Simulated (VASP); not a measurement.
Runs of VASP 6.6.1 on Al4Ag3. The cell holds a slab with vacuum, 7 atoms: a = 2.926 Å, b = 2.926 Å, c = 28.283 Å, α = 90.00°, β = 90.00°, γ = 120.00°. 

```csv
task,level,U,cell,cutoff (eV),smearing,dipole correction,atoms held fixed (from 0),other keys,gap on the mesh (eV),largest force (eV/Å)
work function,PBE,-,"the (0 0 1) slab of AlAg, cut from the database cell, not relaxed",520,gaussian 0.05 eV,yes,-,-,none,0.48
relaxation of the atoms,PBE+D3(BJ),-,"atoms relaxed from: the (0 0 1) slab of AlAg, cut from the database cell, not relaxed",520,gaussian 0.05 eV,yes,"[0, 4, 1]",-,none,-
single point,PBE,-,"the (0 0 1) slab of AlAg, cut from the database cell, not relaxed",520,fermi-dirac 0.05 eV,yes,-,-,none,0.47
relaxation of the atoms,PBEsol,-,"atoms relaxed from: the (0 0 1) slab of AlAg, cut from the database cell, not relaxed",520,gaussian 0.05 eV,yes,"[0, 4, 1]",-,none,-
electron localisation function,PBEsol+U,Ag d U = 6.2 eV,as given,500,gaussian 0.1 eV,-,-,ADDGRID = yes; NBANDS = 26,none,(a)
```

Alike in all rows: potentials or basis VASP PAW PBE potentials, release 64 (Al, Ag); no spin polarisation; k mesh 10 × 10 × 1.

Task: Estimate the missing entries.

Result: (a) 0.26.

Caveats: the PAW data sets were made with another functional, which shifts forces and pressure a little (some runs); U without spin polarisation on a metal has little footing (some runs); the U is typed as a test and isn't derived for this compound (some runs).

A k mesh can miss the band edges, and the runs leave out spin-orbit coupling on Ag.

A gap of «none» marks a metal or a gap under the smearing width.

Timing: 5 timed runs behind this took 2.3 to 17 min of wall time each (median 2.8 min), on one MPI rank of Intel Xeon Platinum 8488C (Sapphire Rapids). Among them: PBE single point, 2.6 min; PBE+D3(BJ) relaxation, 14 min; PBEsol relaxation, 17 min. Launch command: `mpirun -np 1 vasp_std > vasp.out`. Each time covers all that its run computed. The hosts were shared with other jobs, which can slow a run.
